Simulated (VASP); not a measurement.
# ZrPOs (P-62m) in VASP: single point with PBEsol

Aim: the single point of ZrPOs with PBEsol.

All numbers are computed with VASP 6.6.1; they aren't measurements. Logs are shortened: lines on timing, memory, paths and dates and some standing lists are left out, and cuts for length are marked.

### Step 1. The cell of the first run

The structure is hexagonal, space group P-62m (No. 189). Conventional cell: a = 6.396 Å, b = 6.396 Å, c = 3.850 Å, α = 90.00°, β = 90.00°, γ = 120.00°. Within 3.5 Å of Zr (site symmetry m2m) lie 5 P at 2.67 to 2.72 Å and 6 Os at 2.89 to 3.02 Å and 4 Zr at 3.33 Å. P (site symmetry -6) has 3 Os at 2.46 Å and 6 Zr at 2.72 Å within 3.2 Å. P (site symmetry -62m) has 6 Os at 2.49 Å and 3 Zr at 2.67 Å within 3.3 Å. Within 3.2 Å of Os (site symmetry m2m) lie 4 P at 2.46 to 2.49 Å and 2 Os at 2.73 Å and 6 Zr at 2.89 to 3.02 Å.

### Step 2. Single point, PBEsol

The input, INCAR:

```
SYSTEM = ZrPOs
  PREC = Accurate
  ENCUT = 520
  EDIFF = 1E-6
  ISMEAR = 0
  SIGMA = 0.1
  LREAL = .False.
  LASPH = .True.
  NELM = 100
  ALGO = Normal
  ISIF = 2
  LWAVE = .False.
  LCHARG = .True.
  GGA = PS
  LELF = .True.
  LVHAR = .True.
  NBANDS = 48
```

The input, KPOINTS:

```
regular mesh
0
Gamma
  3 3 6
  0 0 0
```

The input, POSCAR:

```
ZrPOs
1.0
    6.3958429657      0.0000000000      0.0000000000
   -3.1979214828      5.5389624869      0.0000000000
    0.0000000000      0.0000000000      3.8504067400
Zr P Os
3 3 3
Direct
    0.0000000000      0.4167516000      0.5000000000
    0.5832484000      0.5832484000      0.5000000000
    0.4167516000      0.0000000000      0.5000000000
    0.3333333300      0.6666666700      0.0000000000
    0.6666666700      0.3333333300      0.0000000000
    0.0000000000      0.0000000000      0.5000000000
    0.0000000000      0.7535422100      0.0000000000
    0.2464577900      0.2464577900      0.0000000000
    0.7535422100      0.0000000000      0.0000000000
```

Potentials or basis: VASP PAW PBE potentials, release 64 (Zr_sv, P, Os).

Started as:

```sh
$ cat potpaw_PBE.64/Zr_sv/POTCAR potpaw_PBE.64/P/POTCAR potpaw_PBE.64/Os/POTCAR > POTCAR
$ mpirun -np 1 vasp_std > vasp.out
```

OUTCAR:

```text
SYSTEM = ZrPOs
   PREC = Accurate
   ENCUT = 520
   EDIFF = 1E-6
   ISMEAR = 0
   LREAL = .False.
   LASPH = .True.
   NELM = 100
   ISIF = 2
   GGA = PS

 ion  position               nearest neighbor table
   1  0.000  0.417  0.500-   6 2.67   5 2.72   5 2.72   4 2.72   4 2.72   7 2.89   7 2.89   8 3.02
                             8 3.02   9 3.02   9 3.02   2 3.33   3 3.33   2 3.33   3 3.33
   2  0.583  0.583  0.500-   6 2.67   5 2.72   5 2.72   4 2.72   4 2.72   8 2.89   8 2.89   9 3.02
                             9 3.02   7 3.02   7 3.02   3 3.33   3 3.33   1 3.33   1 3.33
   3  0.417  0.000  0.500-   6 2.67   4 2.72   4 2.72   5 2.72   5 2.72   9 2.89   9 2.89   8 3.02
                             8 3.02   7 3.02   7 3.02   2 3.33   2 3.33   1 3.33   1 3.33
   4  0.333  0.667  0.000-   7 2.46   9 2.46   8 2.46   3 2.72   3 2.72   1 2.72   1 2.72   2 2.72
                             2 2.72
   5  0.667  0.333  0.000-   9 2.46   7 2.46   8 2.46   1 2.72   1 2.72   3 2.72   3 2.72   2 2.72
                             2 2.72
   6  0.000  0.000  0.500-   7 2.49   7 2.49   9 2.49   9 2.49   8 2.49   8 2.49   1 2.67   3 2.67
                             2 2.67
   7  0.000  0.754  0.000-   4 2.46   5 2.46   6 2.49   6 2.49   9 2.73   8 2.73   1 2.89   1 2.89
                             2 3.02   2 3.02   3 3.02   3 3.02
   8  0.246  0.246  0.000-   4 2.46   5 2.46   6 2.49   6 2.49   7 2.73   9 2.73   2 2.89   2 2.89
                             3 3.02   3 3.02   1 3.02   1 3.02
   9  0.754  0.000  0.000-   5 2.46   4 2.46   6 2.49   6 2.49   7 2.73   8 2.73   3 2.89   3 2.89
                             2 3.02   2 3.02   1 3.02   1 3.02

  LATTYP: Found a hexagonal cell.
 ALAT       =     6.3958429657
 C/A-ratio  =     0.6020170853

  Lattice vectors:

 A1 = (   6.3958429657,   0.0000000000,   0.0000000000)
 A2 = (  -3.1979214828,   5.5389624869,   0.0000000000)
 A3 = (   0.0000000000,   0.0000000000,   3.8504067400)

Analysis of symmetry for initial positions (statically):
=====================================================================
 Subroutine PRICEL returns:
 Original cell was already a primitive cell.

 Routine SETGRP: Setting up the symmetry group for a
 hexagonal supercell.

 Subroutine GETGRP returns: Found 12 space group operations
 (whereof 12 operations were pure point group operations)
 out of a pool of 24 trial point group operations.

The static configuration has the point symmetry D_3h.

Analysis of symmetry for dynamics (positions and initial velocities):
=====================================================================
 Subroutine PRICEL returns:
 Original cell was already a primitive cell.

 Routine SETGRP: Setting up the symmetry group for a
 hexagonal supercell.

 Subroutine GETGRP returns: Found 12 space group operations
 (whereof 12 operations were pure point group operations)
 out of a pool of 24 trial point group operations.

The dynamic configuration has the point symmetry D_3h.

 Subroutine INISYM returns: Found 12 space group operations
 (whereof 12 operations are pure point group operations),
 and found     1 'primitive' translations

----------------------------------------------------------------------------------------

                                     Primitive cell

  volume of cell :     136.4058

  direct lattice vectors                    reciprocal lattice vectors
     6.395842966  0.000000000  0.000000000     0.156351556  0.090269613  0.000000000
    -3.197921483  5.538962487  0.000000000     0.000000000  0.180539226  0.000000000
     0.000000000  0.000000000  3.850406740     0.000000000  0.000000000  0.259712822

  length of vectors
     6.395842966  6.395842966  3.850406740     0.180539226  0.180539226  0.259712822

  position of ions in fractional coordinates (direct lattice)
     1.000000000  0.416751600  0.500000000
     0.583248400  0.583248400  0.500000000
     0.416751600  0.000000000  0.500000000
     0.333333330  0.666666670  0.000000000
     0.666666670  0.333333330  0.000000000
     0.000000000  0.000000000  0.500000000
     1.000000000  0.753542210  0.000000000
     0.246457790  0.246457790  0.000000000
     0.753542210  0.000000000  0.000000000

  ion indices of the primitive-cell ions
   primitive index   ion index
                 1           1
                 2           2
                 3           3
                 4           4
                 5           5
                 6           6
                 7           7
                 8           8
                 9           9

----------------------------------------------------------------------------------------

 KPOINTS: regular mesh

Automatic generation of k-mesh.
 Grid dimensions read from file:
 generate k-points for:    3    3    6

 Generating k-lattice:

  Cartesian coordinates                     Fractional coordinates (reciprocal lattice)
     0.052117185  0.030089871  0.000000000     0.333333333 -0.000000000  0.000000000
     0.000000000  0.060179742  0.000000000     0.000000000  0.333333333  0.000000000
     0.000000000  0.000000000  0.043285470     0.000000000  0.000000000  0.166666667

  Length of vectors
     0.060179742  0.060179742  0.043285470

  Shift w.r.t. Gamma in fractional coordinates (k-lattice)
     0.000000000  0.000000000  0.000000000

 Subroutine IBZKPT returns following result:
 ===========================================

 Found     12 irreducible k-points:

 Following reciprocal coordinates:
            Coordinates               Weight
  0.000000  0.000000  0.000000      1.000000
  0.333333 -0.000000  0.000000      6.000000
  0.333333  0.333333  0.000000      2.000000
  0.000000  0.000000  0.166667      2.000000
  0.333333 -0.000000  0.166667     12.000000
  0.333333  0.333333  0.166667      4.000000
  0.000000  0.000000  0.333333      2.000000
  0.333333 -0.000000  0.333333     12.000000
  0.333333  0.333333  0.333333      4.000000
  0.000000  0.000000  0.500000      1.000000
  0.333333 -0.000000  0.500000      6.000000
  0.333333  0.333333  0.500000      2.000000
   k-points           NKPTS =     12   k-points in BZ     NKDIM =     12   number of bands    NBANDS=     48
   number of dos      NEDOS =    301   number of ions     NIONS =      9
   total plane-waves  NPLWV =  69120
   dimension x,y,z NGX =    48 NGY =   48 NGZ =   30
   dimension x,y,z NGXF=    96 NGYF=   96 NGZF=   60
   ions per type =               3   3   3
   NGX,Y,Z   is equivalent  to a cutoff of  12.48, 12.48, 12.95 a.u.
   NGXF,Y,Z  is equivalent  to a cutoff of  24.95, 24.95, 25.91 a.u.
 SYSTEM =  ZrPOs
   PREC   = accura    normal or accurate (medium, high low for compatibility)
   ISTART =      0    job   : 0-new  1-cont  2-samecut
   ICHARG =      2    charge: 1-file 2-atom 10-const
   ISPIN  =      1    spin polarized calculation?
   LNONCOLLINEAR =      F non collinear calculations
   LSORBIT =      F    spin-orbit coupling
   LASPH  =      T    aspherical Exc in radial PAW
   ENCUT  =  520.0 eV  38.22 Ry    6.18 a.u.  11.89 11.89  7.16*2*pi/ulx,y,z
   NELM   =    100;   NELMIN=  2; NELMDL= -5     # of ELM steps
   EDIFF  = 0.1E-05   stopping-criterion for ELM
   LREAL  =      F    real-space projection
   EDIFFG = 0.1E-04   stopping-criterion for IOM
   NSW    =      0    number of steps for IOM
   IBRION =     -1    ionic relax: 0-MD 1-quasi-New 2-CG
   NFREE  =      0    steps in history (QN), initial steepest desc. (CG)
   ISIF   =      2    stress and relaxation
   ISYM   =      2    0-nonsym 1-usesym 2-fastsym
   POTIM  = 0.5000    time-step for ionic-motion
   TEBEG  =    0.0;   TEEND  =   0.0 temperature during run
   PSTRESS=    0.0 pullay stress
   NELECT =      75.0000    total number of electrons
   NUPDOWN=      -1.0000    fix difference up-down
   EMIN   =  10.00;   EMAX   =-10.00  energy-range for DOS
   EFERMI =   0.00;   METHOD = LEGACY
   ISMEAR =     0;   SIGMA  =   0.10  broadening in eV -4-tet -1-fermi 0-gaus
   EFERMI_NEDOS =   21; number of points for ismear=-14 and -15
   IALGO  =     38    algorithm
   IMIX   =      4    mixing-type and parameters
     AMIX     =   0.40;   BMIX     =  1.00
     AMIX_MAG =   1.60;   BMIX_MAG =  1.00
  volume/ion in A,a.u.               =      15.16       102.28
  Fermi-wavevector in a.u.,A,eV,Ry     =   1.341171  2.534447 24.473356  1.798741
  Thomas-Fermi vector in A             =   2.469426
   LORBIT       =      0    0 simple, 1 ext, 2 COOP (PROOUT), +10 PAW based schemes
   GGA     = PS    functional components
   LHFCALC =     F    Hartree Fock is set to
   AEXX    =    0.0000 exact exchange contribution
   IVDW    =     0    specifies the selected vdW correction
   LEPSILON=     F    determine dielectric tensor
   LRPA    =     F    only Hartree local field effects (RPA)
 non-spin polarized calculation
 Gauss-broadening in eV      SIGMA  =   0.10
  energy-cutoff  :      520.00
  volume of cell :      136.41
 maximum number of plane-waves:      3710
 NGX is ok and might be reduce to    48
   NGX = 23   NGY = 23   NGZ = 15

 number of electron      74.9999999 magnetization

 Free energy of the ion-electron system (eV)
  ---------------------------------------------------
  ext. energy  EPLUGINS =         0.00000000
  ---------------------------------------------------
  free energy    TOTEN  =       -90.36114267 eV

  energy without entropy =      -90.33208655  energy(sigma->0) =      -90.34661461

 E-fermi :  10.8394     XC(G=0): -12.7597

 val. band max:       10.7686352840   @ k =   0.3333  -0.0000   0.0000
 cond. band min:      10.8565385110   @ k =   0.0000   0.0000   0.1667
 fundamental gap:      0.0879032269
 Fermi energy:        10.8394423685

 k-point     1 :       0.0000    0.0000    0.0000
  band No.  band energies     occupation
      1     -37.9265      2.00000
      2     -37.8766      2.00000
      3     -37.8766      2.00000
      4     -16.3577      2.00000
      5     -16.1617      2.00000
      6     -16.1617      2.00000
[... 40 lines left out ...]
     47      13.7066      0.00000
     48      13.8271      0.00000
[... 559 lines left out ...]
     47      13.8455      0.00000
     48      14.0784      0.00000

------------------------ aborting loop because EDIFF is reached ----------------------------------------

  FORCE on cell =-STRESS in cart. coord.  units (eV):
  Direction    XX          YY          ZZ          XY          YZ          ZX
  --------------------------------------------------------------------------------------
  -------------------------------------------------------------------------------------
  Total       -0.8060195     -0.8060195     -0.3014282     -0.0000000      0.0000000      0.0000000
  in kB       -9.4672384     -9.4672384     -3.5404762     -0.0000000      0.0000000      0.0000000
  external PRESSURE =      -7.4916510 kB  Pullay stress =       0.0000000 kB

 VOLUME and BASIS-vectors are now :
 -----------------------------------------------------------------------------
  energy-cutoff  :      520.00
  volume of cell :      136.41
      direct lattice vectors                 reciprocal lattice vectors
     6.395842966  0.000000000  0.000000000     0.156351556  0.090269613  0.000000000
    -3.197921483  5.538962487  0.000000000     0.000000000  0.180539226  0.000000000
     0.000000000  0.000000000  3.850406740     0.000000000  0.000000000  0.259712822

 POSITION                                       TOTAL-FORCE (eV/Angst)
 -----------------------------------------------------------------------------------
     -1.33274      2.30837      1.92520         0.016753     -0.029017      0.000000
      1.86518      3.23059      1.92520         0.016753      0.029017      0.000000
      2.66548      0.00000      1.92520        -0.033506     -0.000000      0.000000
     -0.00000      3.69264      0.00000         0.000000     -0.000000      0.000000
      3.19792      1.84632      0.00000         0.000000     -0.000000      0.000000
      0.00000      0.00000      1.92520         0.000000     -0.000000      0.000000
     -2.40977      4.17384      0.00000        -0.032988      0.057136      0.000000
      0.78815      1.36512      0.00000        -0.032988     -0.057136      0.000000
      4.81954      0.00000      0.00000         0.065975     -0.000000      0.000000
 -----------------------------------------------------------------------------------
    total drift:                               -0.000000     -0.000000      0.000000

  FREE ENERGIE OF THE ION-ELECTRON SYSTEM (eV)
  ---------------------------------------------------
  free  energy   TOTEN  =       -90.3611426694 eV

  energy  without entropy=      -90.3320865457  energy(sigma->0) =      -90.34661461
```

Wall time 50 s (1 thread of Intel Xeon 6975P-C (Granite Rapids), shared host); peak memory 0.27 GiB.

What came out:

```yaml
Free_energy: -90.3611 eV
Pressure: -0.7 GPa
Largest_force: 0.066 eV/Å
```

Forces on the atoms (eV/Å):
```
Zr   0.017 -0.029  0.000
Zr   0.017  0.029  0.000
Zr  -0.034  0.000  0.000
P    0.000  0.000  0.000
P    0.000  0.000  0.000
P    0.000  0.000  0.000
Os  -0.033  0.057  0.000
Os  -0.033 -0.057  0.000
Os   0.066  0.000  0.000
```

Stress tensor (GPa, compression positive):
```
-0.95  0.00  0.00
 0.00 -0.95  0.00
 0.00  0.00 -0.35
```

Levels at points of the mesh, in eV from the Fermi level:
| k point | band 36 | band 37 | band 38 | band 39 | band 40 | band 41 |
| --- | --- | --- | --- | --- | --- | --- |
| (0.00, 0.00, 0.00) | 0.02 | 0.02 | 0.44 | 0.50 | 0.87 | 0.87 |
| (0.00, 0.00, 0.50) | -0.93 | -0.61 | -0.61 | 1.25 | 1.30 | 1.30 |

Caveat: the k points lie up to 0.38 Å⁻¹ apart; the PAW data sets were made with another functional, which shifts forces and pressure a little; spin-orbit coupling is left out, which moves the levels of the heavy elements.
